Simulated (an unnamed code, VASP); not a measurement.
## ZnSe (Stilleite): VASP beside the unnamed code

Wanted: the spread between two codes on one cell, functional and k mesh. The cell is taken from a series of runs on this material, whose earlier steps may have relaxed, scaled, displaced or heated it; both programs get it as it stands.

Main program and level: unnamed code; plane waves, with VASP 6.6.1 beside it; PBE.

### Step 1. Starting point

Symmetry: F-43m, No. 216, cubic system. The conventional cell has a = 5.733 Å, b = 5.733 Å, c = 5.733 Å, α = 90.00°, β = 90.00°, γ = 90.00°. Nearest to Zn lie 4 Se at 2.48 Å. Nearest to Se lie 4 Zn at 2.48 Å. Farther neighbours and most contacts between anions are not listed.

### Step 2. The unnamed code: zone-centre phonons, PBE

The unnamed code runs on its PAW soft_1 files.

Second derivatives magnify differences that forces hide, and they need a tight electronic threshold.

input.yaml reads:

```yaml
crystal:
  lattice:
    - [0.0, 2.8663145009, 2.8663145009]
    - [2.8663145009, 0.0, 2.8663145009]
    - [2.8663145009, 2.8663145009, 0.0]
  atoms:
    - { symbol: Zn, position: [0.0, 0.0, 0.0] }
    - { symbol: Se, position: [0.75, 0.75, 0.75] }
kpoints:
  mp_grid: { grid: [12, 12, 12] }
hamiltonian:
  xc: pbe
  pseudopotentials: { kind: paw, paw: { folder: soft_1 } }
scf:
  occupations: { method: fixed }
output:
  eigenvalues: true
phonons:
  method: dfpt
  dielectric: true
  rigid_motions: translations
  raman: true
```

Started as:

```
$ dft run input.yaml --threads 4 --pin off --max-ram 10240MiB --backend cpu --events-out ev --progress --plain --runs-dir out
```

Numbers of over 12 decimals in the logs are rounded to 6 here.

The program printed:

```text
Engine: dft, x86_64-unknown-linux-gnu
Pseudopotentials: kind: paw
Pseudopotential: Zn, paw, valence charge 12, recommended cutoff 420 eV (normal), soft_1/Zn.paw
Pseudopotential: Se, paw, valence charge 16, recommended cutoff 420 eV (normal), soft_1/Se.paw
Functional definition: PBE
  parameter kappa = 0.804
  parameter beta = 0.066725
  exchange = pbe_x(kappa = kappa, mu = beta*pi^2/3)
  correlation = pbe_c(beta = beta)
Crystal: 2 atoms, lattice volume = 47.098 Å³
Basis set: ecut = 420 eV, 941 PW (Γ), exchange–correlation on 60×60×60 points (8 copies of the dense FFT grid, shifted against one another)
Bands: 18, of which v1, the nominal top of the filled ones, is band 14 counted from 1 (13 counted from 0)
Symmetry: 24 space group operations
k-points: 280 of 1728 (irreducible under 4 space group operations, time reversal used)
Non-local potential: Zn, projectors of the file, l = 0: 2, l = 1: 2, l = 2: 3, l = 3: 1
Non-local potential: Se, projectors of the file, l = 0: 2, l = 1: 2, l = 2: 3, l = 3: 1
PAW form: soft (Blöchl's): semilocal exchange-correlation on the pseudo side does not see the compensation charge
PAW one-centre angular grid: Zn, 590 points (default); XC on 64 Gauss nodes
PAW one-centre angular grid: Se, 590 points (default); XC on 64 Gauss nodes
Initial density: superposition of atomic densities (chi_scale 0.1, normalization cell, long waves kept (reshape's long-wave potential 0.00 eV rms))
Initial wavefunctions: pseudopotential atomic-orbital guess
Functional: x = pbe(κ = 0.804, μ = 0.219515), c = pbe(β = 0.066725)
SCF iter   1: F=—  HF=-8789.892908 eV  |F-HF|=—  |Δ(HF+E_count)|=         —  Δρ=6.11e-2  dr2=1.08e0  ethr=3.10e-3  ⟨swp⟩=4.4  Hψ=24395  notcnv=0  defer=460
preconditioner: auto → none  [insulator: Δε(μ)=0.995 eV  Ē_g=12.632 eV  n_scr=14 (ndim 8)  ℏωp=23.0 eV  f_vac=0.072  ε∞_Penn≈4.3]
SCF iter   2: F=—  HF=-8789.642895 eV  |F-HF|=—  |Δ(HF+E_count)|=   2.50e-1  Δρ=2.52e-2  dr2=2.04e-1  ethr=3.10e-3  ⟨swp⟩=3.0  Hψ=11118  notcnv=0  defer=534
SCF iter   3: F=—  HF=-8789.553828 eV  |F-HF|=—  |Δ(HF+E_count)|=   8.91e-2  Δρ=1.21e-2  dr2=3.64e-2  ethr=7.28e-4  ⟨swp⟩=2.0  Hψ=10118  notcnv=0  defer=528
SCF iter   4: F=—  HF=-8789.548296 eV  |F-HF|=—  |Δ(HF+E_count)|=   5.53e-3  Δρ=2.79e-3  dr2=2.14e-3  ethr=1.30e-4  ⟨swp⟩=2.0  Hψ=10104  notcnv=0  defer=536
SCF iter   5: F=—  HF=-8789.548563 eV  |F-HF|=—  |Δ(HF+E_count)|=   2.67e-4  Δρ=1.02e-3  dr2=3.22e-4  ethr=7.64e-6  ⟨swp⟩=2.0  Hψ=8132  notcnv=0  defer=550
SCF iter   6: F=—  HF=-8789.548653 eV  |F-HF|=—  |Δ(HF+E_count)|=   8.95e-5  Δρ=7.36e-5  dr2=1.99e-6  ethr=1.15e-6  ⟨swp⟩=2.0  Hψ=9500  notcnv=0  defer=550
SCF iter   7: F=—  HF=-8789.548652 eV  |F-HF|=—  |Δ(HF+E_count)|=   2.89e-7  Δρ=3.42e-5  dr2=4.75e-7  ethr=7.09e-9  ⟨swp⟩=2.0  Hψ=8960  notcnv=0  defer=6
SCF iter   8: F=—  HF=-8789.548652 eV  |F-HF|=—  |Δ(HF+E_count)|=   1.10e-7  Δρ=1.13e-5  dr2=3.19e-8  ethr=1.70e-9  ⟨swp⟩=2.4  Hψ=8024  notcnv=0  defer=9
SCF iter   9: F=—  HF=-8789.548652 eV  |F-HF|=—  |Δ(HF+E_count)|=   4.62e-9  Δρ=1.05e-6  dr2=2.93e-10  ethr=1.14e-10  ⟨swp⟩=2.0  Hψ=7133  notcnv=0  defer=9
SCF iter  10: F=-8789.548652 eV  HF=-8789.548652 eV  |F-HF|=3.64e-12  |Δ(HF+E_count)|=  4.91e-11  Δρ=5.76e-8  dr2=1.38e-12  ethr=1.00e-12  ⟨swp⟩=8.5  Hψ=31608  notcnv=0
SCF 1 converged in 10 iterations: F = -8789.548652 eV  dr2 = 1.38e-12
  greatest PAW one-centre occupation: 1.000 electrons in one spin orbital (limit 2), on the Se atom at site 1 (counted from 0), in its partial waves of l = 2
NSCF: frozen V_eff on 1 k-points
DFPT response loops at Γ: preconditioner auto → none (the input reference at scf.mixing.eps_inf says where Resta's filter doesn't serve); β = 0.50; Broyden in place of MSR1
── the response to a field inside a basis, on 14×14×14 k-points: an SCF that follows is theirs, and a resumed run solves both again ──
Bands: 15, of which v1, the nominal top of the filled ones, is band 14 counted from 1 (13 counted from 0)
k-points: 280
Initial density: handed on by an earlier stage of this run
Initial wavefunctions: pseudopotential atomic-orbital guess (no wavefunctions were taken with the density)
Eigensolver: Dense (280 Hₖ)
SCF iter   1: F=—  HF=-8789.547331 eV  |F-HF|=—  |Δ(HF+E_count)|=         —  Δρ=2.27e-4  dr2=8.62e-6  ethr=1.00e-1
preconditioner: auto → none  [insulator: Δε(μ)=1.179 eV  Ē_g=9.329 eV  n_scr=14 (ndim 8)  ℏωp=23.0 eV  f_vac=0.130  ε∞_Penn≈7.1]
SCF iter   2: F=—  HF=-8789.547329 eV  |F-HF|=—  |Δ(HF+E_count)|=   1.45e-6  Δρ=2.60e-4  dr2=1.37e-5  ethr=3.08e-8
SCF iter   3: F=—  HF=-8789.547337 eV  |F-HF|=—  |Δ(HF+E_count)|=   7.22e-6  Δρ=2.31e-4  dr2=1.46e-5  ethr=3.08e-8
SCF iter   4: F=—  HF=-8789.547329 eV  |F-HF|=—  |Δ(HF+E_count)|=   7.27e-6  Δρ=1.34e-5  dr2=4.42e-8  ethr=3.08e-8
SCF iter   5: F=—  HF=-8789.547329 eV  |F-HF|=—  |Δ(HF+E_count)|=   3.89e-9  Δρ=3.25e-6  dr2=2.78e-9  ethr=1.58e-10
SCF iter   6: F=-8789.547329 eV  HF=-8789.547329 eV  |F-HF|=1.82e-11  |Δ(HF+E_count)|=  6.51e-10  Δρ=3.12e-7  dr2=2.50e-11  ethr=9.92e-12
SCF 1 converged in 6 iterations: F = -8789.547329 eV  dr2 = 2.50e-11
DFPT response loops at Γ: mixed as the last ones told, above
DFPT response loops at Γ: mixed as the last ones told, above
WARN: field response: ε∞ stands inside a basis, on 14×14×14 points; the force constants stand on the 12×12×12 k-mesh, whose period is 12.09 times the interband length at k = (0.0000, 0.0000, 0.0000), direct gap 1.150 eV, under 14: take them and everything formed from them as unconverged, and compare with a denser kpoints.mp_grid
SCF converged after 10 iterations
Free energy (F): -8789.548652 eV
Harris-Foulkes:  -8789.548652 eV  (|F-HF|=3.64e-12)
Internal energy: -8789.548652 eV  (E = F + TS)
E sigma→0 (E₀):  -8789.548652 eV
Fermi energy:    6.088519 eV
--- Per-component energies (eV) ---
  E_band       = -398.265852
  E_kinetic    = 257.371218
  E_local      = -4891.245124  (includes V_loc(G=0)·N_el)
  E_nonlocal   = 466.261478
  E_hartree    = 2259.557558
  E_xc         = -163.114265
  E_vxc        = -140.830695  (∫ρ·V_xc dr)
  E_paw        = -4028.301504  (= ΣΔE_a)
  E_vpaw       = -608.937260  (= ΣTr[D̂ρ^β])
  E_aug_tail   = -0.000622  (compensation charges beyond the density's cutoff)
  E_ewald      = -2690.077391
  E_smearing   = -0.000000  (= −TS)
  E_closure    = -0.000000  (closes the sum)
  Σ components = -8789.548652   (vs F -8789.548652, Δ=0.00e0)
--- Band table (eV; the first three rows and the last of 280) ---
  k-point 0: bands = [... 10 lower, 0.0052, 6.0885, 6.0885, 6.0885, 7.2385, 11.9063, 11.9063, 11.9063]
  k-point 1: bands = [... 10 lower, 0.0046, 5.3484, 6.0219, 6.0219, 7.8551, 11.8288, 12.0224, 12.0224]
  k-point 2: bands = [... 10 lower, 0.0038, 4.2256, 5.8513, 5.8513, 8.5173, 11.9240, 12.2913, 12.2913]
  k-point 279: bands = [... 10 lower, 0.2790, 1.5679, 3.4660, 3.5829, 11.4747, 11.5723, 12.9802, 13.8046]
--- Phonons (Γ-DFPT): 2 representative perturbations + reference, on 280 of 1728 k-points (Σ response iterations 6) ---
  k mesh reduced under 4 symmetry operations, with k and −k counted as one. Each operation leaves every solved perturbation unchanged. A smaller set is not considered because the run solves the response to a homogeneous field
  ASR residual: 2.937e-5 → 0.000e0 eV/Å²; symmetrization residual: 2.540e-6 eV/Å²
  ASR residual per site (eV/Å²): 3.96e-6 2.94e-5
  Γ frequencies (cm⁻¹): 0.00 0.00 0.00 194.64 194.64 194.64
  ε∞ (high-frequency dielectric tensor):
        7.361610    -0.000000    -0.000000
       -0.000000     7.361610     0.000000
       -0.000000     0.000000     7.361610
  ε⁰ (static dielectric tensor: ions relaxed, cell fixed):
       10.762502    -0.000000    -0.000000
       -0.000000    10.762502    -0.000000
       -0.000000    -0.000000    10.762502
  ε⁰ − ε∞ (ionic part):
        3.400892     0.000000    -0.000000
        0.000000     3.400892    -0.000000
       -0.000000    -0.000000     3.400892
  softest optical mode at Γ: 194.64 cm⁻¹; the repairs (sum rule, projections) moved no ω² at Γ by more than (0.41 cm⁻¹)²
  Born effective charges Z* (e; rows j = field, columns β = displacement):
    site 0:
         2.10020    0.00000    0.00000
         0.00000    2.10020   -0.00000
        -0.00000    0.00000    2.10020
    site 1:
        -2.10020   -0.00000   -0.00000
        -0.00000   -2.10020    0.00000
         0.00000   -0.00000   -2.10020
  Z* charge neutrality: 4.148e-4 e pre-enforcement
  solved inside a basis spanned on kpoints, on 14×14×14 k-points transformed towards the longest dipole: ε∞ is read to err by 2.0e-2, Z* by 1.7e-2 e (field_mesh: kpoints solves on kpoints); Z* is corrected for what the basis lacks
  Raman tensors (in the event stream and the table raman_tensors.tsv): an entry may err by 8.4e-3 Å², one of the second-order susceptibility by 1.7e0 pm/V (basis, points and sum rule); their sum over the sites missed zero by 4.859e-5 Å² ahead of its enforcement
  optical modes at Γ without the LO–TO term, one row a degenerate level:
      ω (cm⁻¹)  modes    IR ((D/Å)²/amu)  static Raman (Å⁴/amu)  depolarisation
        194.64      3             8.5352                 0.3102           0.750
  optical modes at Γ + LO–TO along q̂ = [1.0000, 0.0000, 0.0000]:
      ω (cm⁻¹)  modes    IR ((D/Å)²/amu)  static Raman (Å⁴/amu)  depolarisation
        194.64      2             5.6901                 0.2068           0.750
        235.34      1             2.8451                32.0669           0.750
  optical modes at Γ + LO–TO along q̂ = [0.0000, 1.0000, 0.0000]:
      ω (cm⁻¹)  modes    IR ((D/Å)²/amu)  static Raman (Å⁴/amu)  depolarisation
        194.64      2             5.6901                 0.2068           0.750
        235.34      1             2.8451                32.0669           0.750
  optical modes at Γ + LO–TO along q̂ = [0.0000, 0.0000, 1.0000]:
      ω (cm⁻¹)  modes    IR ((D/Å)²/amu)  static Raman (Å⁴/amu)  depolarisation
        194.64      2             5.6901                 0.2068           0.750
        235.34      1             2.8451                32.0669           0.750
```

The job ended after 3.8 min (4 threads of AMD EPYC 7B13 (Zen 3), shared host; peak memory 2.5 GiB).

Reading the cycles: dr2 is the Hartree energy of the density residual (eV), the measure of convergence; HF is the Harris–Foulkes estimate of the energy, which meets the free energy F at convergence.

(Continued in part 2 of 2.)

[Lines on the potential files, build, host, timing and source positions are cut from VASP's logs without a mark.]

[Logs are printed without paths, hosts, clocks, repeated set-up lines and the standing remarks that a program may print on its own settings, such as how far it seeks lower states.]

[Hosts, paths, dates, database ids (printed as entryN), source tags and the programs' standing remarks are cut or masked in the printed files.]

[VASP runs that did not converge can be left out without a line of their own.]
